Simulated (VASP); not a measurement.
# Si2Ni: structure and properties in VASP

How well does PBE + U reproduce what experiment finds for Si2Ni? The cell is relaxed first, and properties follow on it. The steps: magnetic order: ferromagnetic, magnetic order: antiferromagnetic, q = (0, 0, 1/2), magnetic order: antiferromagnetic, q = (1/2, 1/2, 0), the orders side by side, full relaxation (PBE + U), single point with fields (PBE + U), bands along the symmetry lines (PBE + U), density of states (PBE + U), volume scan with PBE + U, fit for PBE + U and optical spectrum (PBE + U). The start is a cell from a database of measured crystal structures.

Method: PBE, DFT+U (Ni d 3 eV), spin-polarised from a ferromagnetic start (one magnetic atom a cell); plane waves and PAW (Si, Ni), in the first sound run; inputs show where later runs differ, in VASP 6.6.1.

The experiments to compare with:

For NiSi2, cubic Fm-3m (bulk crystal), “Metallic Nickel Silicides: Experiments and Theory for NiSi and First Principles Calculations for Other Phases” (2016, arxiv:1602.05840) quotes earlier work: lattice constant a (cubic lattice parameter) 5.406 Å [literature experimental value used as calculation input].

Most raw output is cut from this account.

### Step 1. The starting structure

It takes space group Fm-3m (No. 225, cubic). Conventional cell: a = 5.406 Å, b = 5.406 Å, c = 5.406 Å, α = 90.00°, β = 90.00°, γ = 90.00°. Nearest to Si lie 4 Ni at 2.34 Å. Nearest to Ni lie 8 Si at 2.34 Å. Farther neighbours are not listed.

Coordinates:

```xyz
3
Lattice="0.0000 2.7030 2.7030 2.7030 0.0000 2.7030 2.7030 2.7030 0.0000" Properties=species:S:1:pos:R:3 pbc="T T T"
Si    1.3515    1.3515    1.3515
Si    4.0545    4.0545    4.0545
Ni    0.0000    0.0000    0.0000
```

### Step 2. Magnetic order: ferromagnetic

The properties of a magnet depend on its order, so a few collinear patterns are compared first on the cell as listed, beginning with all moments parallel. PBE, the usual starting point, adds the gradient of the density. A Hubbard U penalises fractional filling of the localised shell, which semilocal functionals favour.

File INCAR:

```
SYSTEM = Si2Ni
PREC = Accurate
ENCUT = 400
EDIFF = 1E-06
NELM = 100
ISMEAR = 0
SIGMA = 0.05
LREAL = .FALSE.
ALGO = Normal
GGA = PE
NBANDS = 17
ISPIN = 2
MAGMOM = 0 0 1
LDAU = .TRUE.
LDAUTYPE = 2
LDAUL = -1 2
LDAUU = 0 3
LDAUJ = 0 0
LDAUPRINT = 1
LASPH = .TRUE.
LMAXMIX = 4
LORBIT = 11
LWAVE = .FALSE.
LCHARG = .FALSE.
KPAR = 8
ISIF = 2
```

File POSCAR:

```
Si2Ni
1.0
    0.0000000000      2.7030000000      2.7030000000
    2.7030000000      0.0000000000      2.7030000000
    2.7030000000      2.7030000000      0.0000000000
Si Ni
2 1
Direct
    0.2500000000      0.2500000000      0.2500000000
    0.7500000000      0.7500000000      0.7500000000
    0.0000000000      0.0000000000      0.0000000000
```

File KPOINTS:

```
Automatic mesh
0
Gamma
7 7 7
0 0 0
```

PAW data sets: Si and Ni (PBE family, release 64).

The run is started by

```bash
mpirun -np 8 vasp_std
```

The job ended after 5.6 s (8 MPI ranks of Intel Xeon 6975P-C (Granite Rapids), shared host; peak memory 1.4 GiB; 39 s of CPU time).

The k-mesh is coarse for a metal. A U on the itinerant d states of such a compound is hard to justify; it moves the bands at the Fermi level.

Numbers from this step:

```
SCF cycles              : 15
electrons               : 18
bands                   : 17
irreducible k-points    : 20
symmetry operations     : 48
free energy (TOTEN)     : -15.53 eV
energy at zero smearing : -15.53 eV
Fermi energy            : 10.16 eV
pressure                : -0.1894 GPa
metallic                : yes
```

The spin moment in the PAW sphere vanishes on all atoms.

The moments fall under 0.1 μB, and the mesh shows no gap.

### Step 3. Magnetic order: antiferromagnetic, q = (0, 0, 1/2)

This step: PBE, DFT+U (Ni d 3 eV), spin-polarised from an antiferromagnetic start; plane waves and PAW (Si, Ni) (VASP 6.6.1).

System of this step: Si2Ni. It takes space group Fm-3m (No. 225, cubic). Conventional cell: a = 5.406 Å, b = 5.406 Å, c = 5.406 Å, α = 90.00°, β = 90.00°, γ = 90.00°. Si has 4 Ni at 2.34 Å nearest. Nearest to Ni lie 8 Si at 2.34 Å. Farther neighbours are not listed.

Next, a pattern with opposite moments, which needs a doubled cell; q is given in the reciprocal vectors of the primitive cell.

Changes to INCAR since step 2:

```diff
@@ -10,5 +10,5 @@
 GGA = PE
-NBANDS = 17
+NBANDS = 27
 ISPIN = 2
-MAGMOM = 0 0 1
+MAGMOM = 0 0 0 0 1 -1
 LDAU = .TRUE.
```

File POSCAR:

```
Si2Ni
1.0
    0.0000000000      2.7030000000      2.7030000000
    2.7030000000      0.0000000000      2.7030000000
    5.4060000000      5.4060000000      0.0000000000
Si Ni
4 2
Direct
    0.2500000000      0.2500000000      0.1250000000
    0.2500000000      0.2500000000      0.6250000000
    0.7500000000      0.7500000000      0.3750000000
    0.7500000000      0.7500000000      0.8750000000
    0.0000000000      0.0000000000      0.0000000000
    0.0000000000      0.0000000000      0.5000000000
```

KPOINTS is that of step 2.

The run is started by

```bash
mpirun -np 8 vasp_std
```

It took 18 s on 8 MPI ranks; peak memory 2.4 GiB; 2.3 min of CPU time.

Numbers from this step:

```
SCF cycles              : 16
electrons               : 36
bands                   : 27
irreducible k-points    : 44
symmetry operations     : 12
free energy (TOTEN)     : -31.05 eV
energy at zero smearing : -31.05 eV
Fermi energy            : 10.27 eV
pressure                : 0.2938 GPa
```

The spin moment in the PAW sphere vanishes on all atoms.

The energy lies +0.5 meV an atom from the first pattern, a difference of sampling, since both runs hold the same state. The moments fall under 0.1 μB, and the mesh shows no gap.

### Step 4. Magnetic order: antiferromagnetic, q = (1/2, 1/2, 0)

INCAR is that of step 3.

File POSCAR:

```
Si2Ni
1.0
    2.7030000000      2.7030000000      0.0000000000
   -2.7030000000      2.7030000000      0.0000000000
    0.0000000000      0.0000000000      5.4060000000
Si Ni
4 2
Direct
    0.5000000000      0.0000000000      0.2500000000
    0.0000000000      0.5000000000      0.7500000000
    0.5000000000      0.0000000000      0.7500000000
    0.0000000000      0.5000000000      0.2500000000
    0.0000000000      0.0000000000      0.0000000000
    0.5000000000      0.5000000000      0.5000000000
```

File KPOINTS:

```
Automatic mesh
0
Gamma
6 6 4
0 0 0
```

The run is started by

```bash
mpirun -np 8 vasp_std
```

It took 10 s on 8 MPI ranks; peak memory 1.8 GiB.

Numbers from this step:

```yaml
irreducible_k_points: 30
symmetry_operations: 16
free_energy_toten: -31.04 eV
energy_at_zero_smearing: -31.04 eV
fermi_energy: 10.28 eV
pressure: 0.1414 GPa
```

The energy lies +3.4 meV an atom from the first pattern, a difference of sampling, since both runs hold the same state. The moments fall under 0.1 μB, and the mesh shows no gap.

### Step 5. The orders side by side

This step: collinear orders at PBE, DFT+U (Ni d 3 eV); plane waves and PAW (VASP 6.6.1).

No new run; the numbers come from the runs before.

Patterns, by row:

| start | atoms | energy less that of the first (meV/atom) | largest site moment (μB) | end state |
| --- | --- | --- | --- | --- |
| ferromagnetic | 3 | 0 | 0 | non-magnetic |
| antiferromagnetic, q = (0, 0, 1/2) | 6 | 0.5 | 0 | non-magnetic |
| antiferromagnetic, q = (1/2, 1/2, 0) | 6 | 3.4 | 0 | non-magnetic |

All patterns lost their moments. Runs that ended non-magnetic differ by up to 3.4 meV an atom among themselves, which is the error from the unlike meshes of the cells. The session goes on with moments started at or near zero.

### Step 6. Full relaxation (PBE + U)

This step: PBE, DFT+U (Ni d 3 eV), zero-moment start; plane waves and PAW (Si, Ni) (VASP 6.6.1).

System of this step: Si2Ni. It takes space group Fm-3m (No. 225, cubic). Conventional cell: a = 5.406 Å, b = 5.406 Å, c = 5.406 Å, α = 90.00°, β = 90.00°, γ = 90.00°. Si has 4 Ni at 2.34 Å nearest. Ni has 8 Si at 2.34 Å nearest. Farther neighbours are not listed.

Properties are meant for the cell that this level of theory prefers, so cell and atoms are relaxed first (ISIF = 3) until forces and stress are small; EDIFFG sets the threshold.

Changes to INCAR since step 4:

```diff
@@ -10,5 +10,5 @@
 GGA = PE
-NBANDS = 27
+NBANDS = 16
 ISPIN = 2
-MAGMOM = 0 0 0 0 1 -1
+MAGMOM = 0 0 0
 LDAU = .TRUE.
@@ -25,2 +25,5 @@
 KPAR = 8
-ISIF = 2
+IBRION = 2
+NSW = 60
+ISIF = 3
+EDIFFG = -0.01
```

File POSCAR:

```
Si2Ni
1.0
    0.0000000000      2.7030000000      2.7030000000
    2.7030000000      0.0000000000      2.7030000000
    2.7030000000      2.7030000000      0.0000000000
Si Ni
2 1
Direct
    0.2500000000      0.2500000000      0.2500000000
    0.7500000000      0.7500000000      0.7500000000
    0.0000000000      0.0000000000      0.0000000000
```

File KPOINTS:

```
Automatic mesh
0
Gamma
9 9 9
0 0 0
```

The run is started by

```bash
mpirun -np 8 vasp_std
```

It took 12 s on 8 MPI ranks; peak memory 1.6 GiB.

This run allows spin, but its moments start at zero, where symmetry between the spins tends to hold them, although Ni can carry a moment. The run keeps the 48 symmetry operations of its start, so it cannot find a distortion of lower symmetry.

Step by step:

| step | energy less that of the first step (eV) | largest force (eV/Å) | pressure (GPa) | volume (Å³) |
| --- | --- | --- | --- | --- |
| 1 | 0.0000 | 0.0000 | 0.91 | 39.50 |
| 2 | -0.0001 | 0.0000 | -0.78 | 39.93 |
| 3 | -0.0006 | 0.0000 | 0.01 | 39.72 |

| conventional cell, symmetrised | before | after | change |
| --- | --- | --- | --- |
| a (Å) | 5.406 | 5.416 | +0.2 % |
| b (Å) | 5.406 | 5.416 | +0.2 % |
| c (Å) | 5.406 | 5.416 | +0.2 % |
| volume (Å³/atom) | 13.17 | 13.24 | +0.6 % |

The relaxed structure:

```xyz
3
Lattice="0.0000 2.7080 2.7080 2.7080 0.0000 2.7080 2.7080 2.7080 0.0000" Properties=species:S:1:pos:R:3 pbc="T T T"
Si    1.3540    1.3540    1.3540
Si    4.0620    4.0620    4.0620
Ni    0.0000    0.0000    0.0000
```

This step gave:

```yaml
electrons: 18
bands: 16
irreducible_k_points: 35
symmetry_operations: 48
free_energy_toten: -15.52 eV
energy_at_zero_smearing: -15.52 eV
fermi_energy: 10.23 eV
pressure: 0.005353 GPa
scf_cycles_over_all_ionic_steps: 26
```

It ends with forces that vanish by symmetry and a pressure of 0.01 GPa.

### Step 7. Single point with fields (PBE + U)

A single point on the relaxed cell gives a clean self-consistent state, with density, ELF and potential written out.

Changes to INCAR since step 6:

```diff
@@ -23,7 +23,5 @@
 LWAVE = .FALSE.
-LCHARG = .FALSE.
-KPAR = 8
-IBRION = 2
-NSW = 60
-ISIF = 3
-EDIFFG = -0.01
+LCHARG = .TRUE.
+ISIF = 2
+LELF = .TRUE.
+LVHAR = .TRUE.
```

File POSCAR:

```
Si2Ni
1.0
    0.0000000000      2.7079749037      2.7079749037
    2.7079749037      0.0000000000      2.7079749037
    2.7079749037      2.7079749037      0.0000000000
Si Ni
2 1
Direct
    0.2500000000      0.2500000000      0.2500000000
    0.7500000000      0.7500000000      0.7500000000
    0.0000000000      0.0000000000      0.0000000000
```

KPOINTS is that of step 6.

The run is started by

```bash
mpirun -np 8 vasp_std
```

Run time: 6.4 s. Hardware: 8 MPI ranks; peak memory 0.82 GiB.

With spin, VASP writes an ELF for each channel.

Numbers from this step:

| Quantity | Value |
| --- | --- |
| SCF cycles | 13 |
| pressure | 0.04107 GPa |

Valence electrons inside each PAW sphere by angular momentum. Sphere charges, by row:

| atom | s (e) | p (e) | d (e) | tot (e) |
| --- | --- | --- | --- | --- |
| Si1 | 0.749 | 0.831 | 0 | 1.58 |
| Si2 | 0.749 | 0.831 | 0 | 1.58 |
| Ni3 | 0.544 | 0.761 | 8.599 | 9.904 |

Electrostatic potential energy in the ac plane of a cell with a along [110], b along [-110] and c along [001] of the cube at fractional y = 0.000, with atoms of Si and Ni within 0.2 Å of it. With pseudopotentials it is smooth inside the atoms' cores, unlike the true potential.

Ten even steps from '_' (-97 eV) to '@' (2 eV), each cell a mean:
```
..++%%@@@@@@@@@@%%==..::##@@@@@@@@@@@@##::
**%%@@%%##**##%%@@%%**##%%@@%%****%%@@%%##
@@@@@@##::__--##@@@@@@@@@@%%++....++%%@@@@
@@@@@@**..__..**@@@@@@@@@@%%==____==%%@@@@
@@@@@@%%==::==%%@@@@@@@@@@@@**----**@@@@@@
@@@@@@@@%%%%%%@@@@@@@@@@@@@@%%%%%%@@@@@@@@
@@@@@@@@@@@@@@@@@@@@@@@@@@@@@@@@@@@@@@@@@@
@@@@@@@@@@@@@@@@@@@@@@@@@@@@@@@@@@@@@@@@@@
@@@@@@%%##**##%%@@@@@@@@@@@@%%****%%@@@@@@
@@@@@@##::__--##@@@@@@@@@@%%++....++%%@@@@
@@@@@@**..__..**@@@@@@@@@@%%==____==%%@@@@
%%@@@@%%==::==%%@@@@%%%%@@%%**----**%%@@%%
==**%%@@%%%%%%@@%%**==++%%@@%%%%%%%%@@%%++
__==%%@@@@@@@@@@%%--__..**@@@@@@@@@@@@**..
```
Columns run along a (7.7 Å; values clipped at the 3rd and 97th percentile), rows up along c (5.4 Å), edges of the conventional cell, whose origin can differ from the input's. Atoms in or near the plane, at fractional coordinates: Si at (0.25, 0.25), Si at (0.75, 0.25), Si at (0.25, 0.75), Si at (0.75, 0.75), Ni at (0.00, 0.00), Ni at (0.50, 0.00).

Valence density in the ac plane of a cell with a along [110], b along [-110] and c along [001] of the cube at fractional y = 0.000, with atoms of Si and Ni within 0.2 Å of it. It is the smooth field of the valence electrons, not physical close to the nuclei.

Ten steps, logarithmic in the rise over the least value, from '_' (0 e/Å³) to '@' (12 e/Å³), each cell a mean:
```
@@##==----------==##@@%%**------------**%%
**++--------------++**++==------------==**
----------..------------------::::--------
::::----::__::----::::::::----__..----::::
::::::----::----::::..::::::--::::--::::::
....::::------::::........::--------::....
......::------::..........::::----::::....
....::::------::::........::::----::::....
....::::------::::......::::--------::::..
::::::--::..::--::::::::::----::::----::::
::::----::__::----::::::------....------::
==--------::--------====----------------==
%%**==----------==**%%##++------------++##
@@%%==----------==%%@@@@**------------**@@
```
Columns run along a (7.7 Å), rows up along c (5.4 Å), edges of the conventional cell, whose origin can differ from the input's. Atoms in or near the plane, at fractional coordinates: Si at (0.25, 0.25), Si at (0.75, 0.25), Si at (0.25, 0.75), Si at (0.75, 0.75), Ni at (0.00, 0.00), Ni at (0.50, 0.00).

ELF of down spins in the ac plane of a cell with a along [110], b along [-110] and c along [001] of the cube at fractional y = 0.000, with atoms of Si and Ni within 0.2 Å of it. It is the smooth field of the valence electrons, not physical close to the nuclei.

Values, 8 rows by 16 columns, each cell a mean:
```
0.06 0.21 0.51 0.67 0.66 0.59 0.31 0.09 0.06 0.21 0.51 0.67 0.66 0.59 0.31 0.09
0.26 0.45 0.68 0.41 0.30 0.63 0.56 0.30 0.26 0.45 0.68 0.41 0.30 0.63 0.56 0.30
0.17 0.31 0.45 0.37 0.35 0.45 0.39 0.20 0.17 0.31 0.45 0.37 0.35 0.45 0.39 0.20
0.03 0.10 0.33 0.59 0.64 0.44 0.16 0.04 0.03 0.10 0.33 0.59 0.64 0.44 0.16 0.04
0.04 0.13 0.37 0.59 0.63 0.45 0.20 0.06 0.04 0.13 0.37 0.59 0.63 0.45 0.20 0.06
0.22 0.39 0.51 0.30 0.23 0.45 0.46 0.26 0.22 0.39 0.51 0.30 0.23 0.45 0.46 0.26
0.23 0.41 0.68 0.52 0.43 0.69 0.52 0.26 0.23 0.41 0.68 0.52 0.43 0.69 0.52 0.26
0.03 0.17 0.44 0.64 0.66 0.53 0.25 0.05 0.03 0.17 0.44 0.64 0.66 0.53 0.25 0.05
```
Columns run along a (7.7 Å), rows up along c (5.4 Å), edges of the conventional cell, whose origin can differ from the input's. Atoms in or near the plane, at fractional coordinates: Si at (0.25, 0.25), Si at (0.75, 0.25), Si at (0.25, 0.75), Si at (0.75, 0.75), Ni at (0.00, 0.00), Ni at (0.50, 0.00).

In this run the pressure is 0.04 GPa, small enough to go on.

### Step 8. Bands along the symmetry lines (PBE + U)

Levels along the symmetry lines show where the bands peak and cross; KPOINTS_OPT computes them in the converged potential.

Changes to INCAR since step 7:

```diff
@@ -10,3 +10,3 @@
 GGA = PE
-NBANDS = 16
+NBANDS = 23
 ISPIN = 2
@@ -23,5 +23,3 @@
 LWAVE = .FALSE.
-LCHARG = .TRUE.
-ISIF = 2
-LELF = .TRUE.
-LVHAR = .TRUE.
+LCHARG = .FALSE.
+KPAR = 8
```

POSCAR is that of step 7.

KPOINTS is that of step 7.

File KPOINTS_OPT:

```
Line mode
16
Line-mode
Reciprocal
  0.00000000   0.00000000   0.00000000 GAMMA
  0.50000000   0.00000000   0.50000000 X

  0.50000000   0.00000000   0.50000000 X
  0.50000000   0.25000000   0.75000000 W

  0.50000000   0.25000000   0.75000000 W
  0.37500000   0.37500000   0.75000000 K

  0.37500000   0.37500000   0.75000000 K
  0.00000000   0.00000000   0.00000000 GAMMA

  0.00000000   0.00000000   0.00000000 GAMMA
  0.50000000   0.50000000   0.50000000 L

  0.50000000   0.50000000   0.50000000 L
  0.62500000   0.25000000   0.62500000 U

  0.62500000   0.25000000   0.62500000 U
  0.50000000   0.25000000   0.75000000 W

  0.50000000   0.25000000   0.75000000 W
  0.50000000   0.50000000   0.50000000 L

  0.50000000   0.50000000   0.50000000 L
  0.37500000   0.37500000   0.75000000 K

  0.62500000   0.25000000   0.62500000 U
  0.50000000   0.00000000   0.50000000 X
```

The run is started by

```bash
mpirun -np 8 vasp_std
```

Run time: 16 s. Hardware: 8 MPI ranks; peak memory 1.7 GiB.

Numbers from this step:

- bands: 23
- pressure: 0.1135 GPa

Both spin channels agree. The electronic bands at the labelled points (eV, zero at the Fermi level; # counts the bands kept):

| point | #6 | #7 | #8 | #9 | #10 | #11 | #12 | #13 |
| --- | --- | --- | --- | --- | --- | --- | --- | --- |
| Γ | -3.87 | -0.27 | 1.65 | 1.65 | 1.65 | 2.49 | 2.49 | 2.49 |
| 0.53 of the way | -3.66 | -1.98 | -1.98 | -1.95 | -0.52 | 1.93 | 5.38 | 6.06 |
| X | -3.82 | -3.82 | -3.64 | -3.49 | -0.55 | 1.43 | 7.83 | 8.28 |
| 0.53 of the way | -3.82 | -3.82 | -3.52 | -2.91 | 0.28 | 2.57 | 4.84 | 8.28 |
| W | -3.87 | -3.82 | -3.52 | -2.69 | 2.22 | 2.22 | 4.76 | 5.36 |
| 0.53 of the way | -3.97 | -3.67 | -3.37 | -2.72 | 0.77 | 3.70 | 3.96 | 6.95 |
| K | -4.01 | -3.62 | -3.17 | -2.81 | 0.12 | 3.73 | 4.71 | 6.38 |
| 0.53 of the way | -3.75 | -2.57 | -2.12 | 0.28 | 1.96 | 2.12 | 2.19 | 4.66 |
| Γ | -3.87 | -0.27 | 1.65 | 1.65 | 1.65 | 2.49 | 2.49 | 2.49 |
| 0.53 of the way | -3.91 | -2.70 | -0.17 | -0.17 | 1.23 | 2.35 | 2.35 | 3.43 |
| L | -3.65 | -3.65 | -1.29 | -1.29 | 1.74 | 1.74 | 1.85 | 2.64 |
| 0.47 of the way | -3.77 | -3.64 | -2.56 | -1.92 | 0.64 | 2.81 | 3.88 | 5.14 |
| U | -4.01 | -3.62 | -3.17 | -2.81 | 0.12 | 3.73 | 4.71 | 6.38 |
| 0.47 of the way | -3.97 | -3.67 | -3.37 | -2.72 | 0.77 | 3.70 | 3.96 | 6.95 |
| W | -3.87 | -3.82 | -3.52 | -2.69 | 2.22 | 2.22 | 4.76 | 5.36 |
| 0.47 of the way | -3.77 | -3.68 | -2.91 | -2.26 | 1.32 | 2.09 | 5.64 | 5.85 |
| L | -3.65 | -3.65 | -1.29 | -1.29 | 1.74 | 1.74 | 1.85 | 2.64 |
| 0.47 of the way | -3.77 | -3.64 | -2.56 | -1.92 | 0.64 | 2.81 | 3.88 | 5.14 |
| K | -4.01 | -3.62 | -3.17 | -2.81 | 0.12 | 3.73 | 4.71 | 6.38 |
| jump to U | -4.01 | -3.62 | -3.17 | -2.81 | 0.12 | 3.73 | 4.71 | 6.38 |
| 0.47 of the way | -3.87 | -3.77 | -3.28 | -3.28 | -0.24 | 2.08 | 6.09 | 7.59 |
| X | -3.82 | -3.82 | -3.64 | -3.49 | -0.55 | 1.43 | 7.83 | 8.28 |

Of the projections kept (Si, Ni), the largest for each band there; the rest of the weight can lie on other orbitals:

| point | #6 | #7 | #8 | #9 | #10 | #11 | #12 | #13 |
| --- | --- | --- | --- | --- | --- | --- | --- | --- |
| Γ | Ni 1.00 | Si 1.00 | Ni 0.60 | Ni 0.60 | Ni 0.60 | Ni 0.87 | Ni 0.87 | Ni 0.87 |
| X | Ni 0.97 | Ni 0.97 | Ni 0.98 | Ni 1.00 | Ni 0.77 | Ni 0.98 | - | Si 0.82 |
| W | Ni 0.90 | Ni 0.97 | Ni 1.00 | Ni 0.92 | Si 0.58 | Si 0.58 | Ni 0.89 | Ni 0.78 |
| K | Ni 0.96 | Ni 0.96 | Ni 0.96 | Ni 0.82 | Ni 0.69 | Ni 0.75 | Si 0.70 | Si 0.81 |
| Γ | Ni 1.00 | Si 1.00 | Ni 0.60 | Ni 0.60 | Ni 0.60 | Ni 0.87 | Ni 0.87 | Ni 0.87 |
| L | Ni 1.00 | Ni 1.00 | Si 0.60 | Si 0.60 | Ni 0.61 | Ni 0.61 | Si 1.00 | Ni 0.52 |

There is no gap at this level.

Of the bands kept, 3 cross the Fermi level on this path.

(Part 1 of 2 ends here.)

[Lines on the potential files, build, host, timing and source positions are cut from VASP's logs without a mark.]

[Logs are printed without paths, hosts, clocks, repeated set-up lines and the standing remarks that a program may print on its own settings, such as how far it seeks lower states.]

[Hosts, paths, dates, database ids (printed as entryN), source tags and the programs' standing remarks are cut or masked in the printed files.]

[A measured line is paired with the nearest computed mode of its activity, which favours agreement.]

[In band tables of VASP the shares of atoms and orbitals are scaled to a sum of 1 inside the atoms' spheres.]
